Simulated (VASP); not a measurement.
# SnBrF: single point with PBEsol

Crystal: SnBrF.

```
Sn Br F
1.0
     4.10626    0.00000    0.00000
     0.00000    4.10626    0.00000
     0.00000    0.00000    7.89829
Sn Br F
2 2 2
Direct
  0.00000 0.50000 0.81166
  0.50000 0.00000 0.18835
  0.50000 0.00000 0.65311
  0.00000 0.50000 0.34689
  0.50000 0.50000 0.00000
  0.00000 0.00000 0.00000
```

The cell comes from a database or a generator and needn't be the stable form of this composition.

```json
{"Program": "VASP 6.6.1", "Task": "single point", "Functional": "PBEsol", "Potentials or basis": "VASP PAW PBE potentials, release 64 (Sn_d, Br, F)", "Cutoff": "520 eV", "k mesh": "4 × 4 × 2", "Occupations": "gaussian, width 0.1 eV", "Spin": "no spin polarisation", "Dipole correction": "no", "Further INCAR settings": "ALGO = Fast; EDIFF = 1e-06; NBANDS = 37"}
```

* Pressure: -3.0 GPa
* Largest force: 0.212 eV/Å
* Band gap on the k mesh: 1.99 eV, direct

Forces in eV/Å, atoms in the order of the input:
```
Sn   0.000  0.000  0.212
Sn   0.000  0.000 -0.212
Br   0.000  0.000  0.120
Br   0.000  0.000 -0.120
F    0.000  0.000  0.000
F    0.000  0.000  0.000
```

Stress tensor (GPa, compression positive):
```
-3.17  0.00  0.00
 0.00 -3.17  0.00
 0.00  0.00 -2.68
```

Levels at points of the mesh, in eV from the valence-band top:
```csv
k point,band 24,band 25,band 26,band 27,band 28,band 29,band 30,band 31,band 32,band 33
"(0.00, 0.00, 0.00)",-1.70,-1.70,-1.25,-1.25,-0.26,2.70,3.80,5.24,5.24,5.82
"(0.50, 0.00, 0.00)",-1.48,-1.08,-1.08,-0.05,-0.05,3.35,3.35,4.28,4.28,4.84
"(0.50, 0.50, 0.00)",-3.02,-1.83,-1.83,-0.94,-0.94,3.52,3.52,4.50,4.50,5.50
"(0.00, 0.00, 0.50)",-1.86,-1.79,-1.07,-1.07,0.00,1.99,3.59,5.26,5.26,5.74
"(0.50, 0.00, 0.50)",-1.30,-1.08,-1.08,-0.15,-0.15,3.20,3.20,4.31,4.31,4.57
"(0.50, 0.50, 0.50)",-2.64,-2.53,-2.53,-1.33,-1.33,4.07,4.07,4.40,4.40,5.05
```

It took 52 s on 1 thread of Intel(R) Xeon(R) Platinum 8488C (Sapphire Rapids), on a shared host, peak memory 0.25 GiB.

Caveat: the PAW data sets were made with another functional, which shifts forces and pressure a little; spin-orbit coupling is left out, which moves the levels of the heavy elements. A k mesh can miss the band edges.
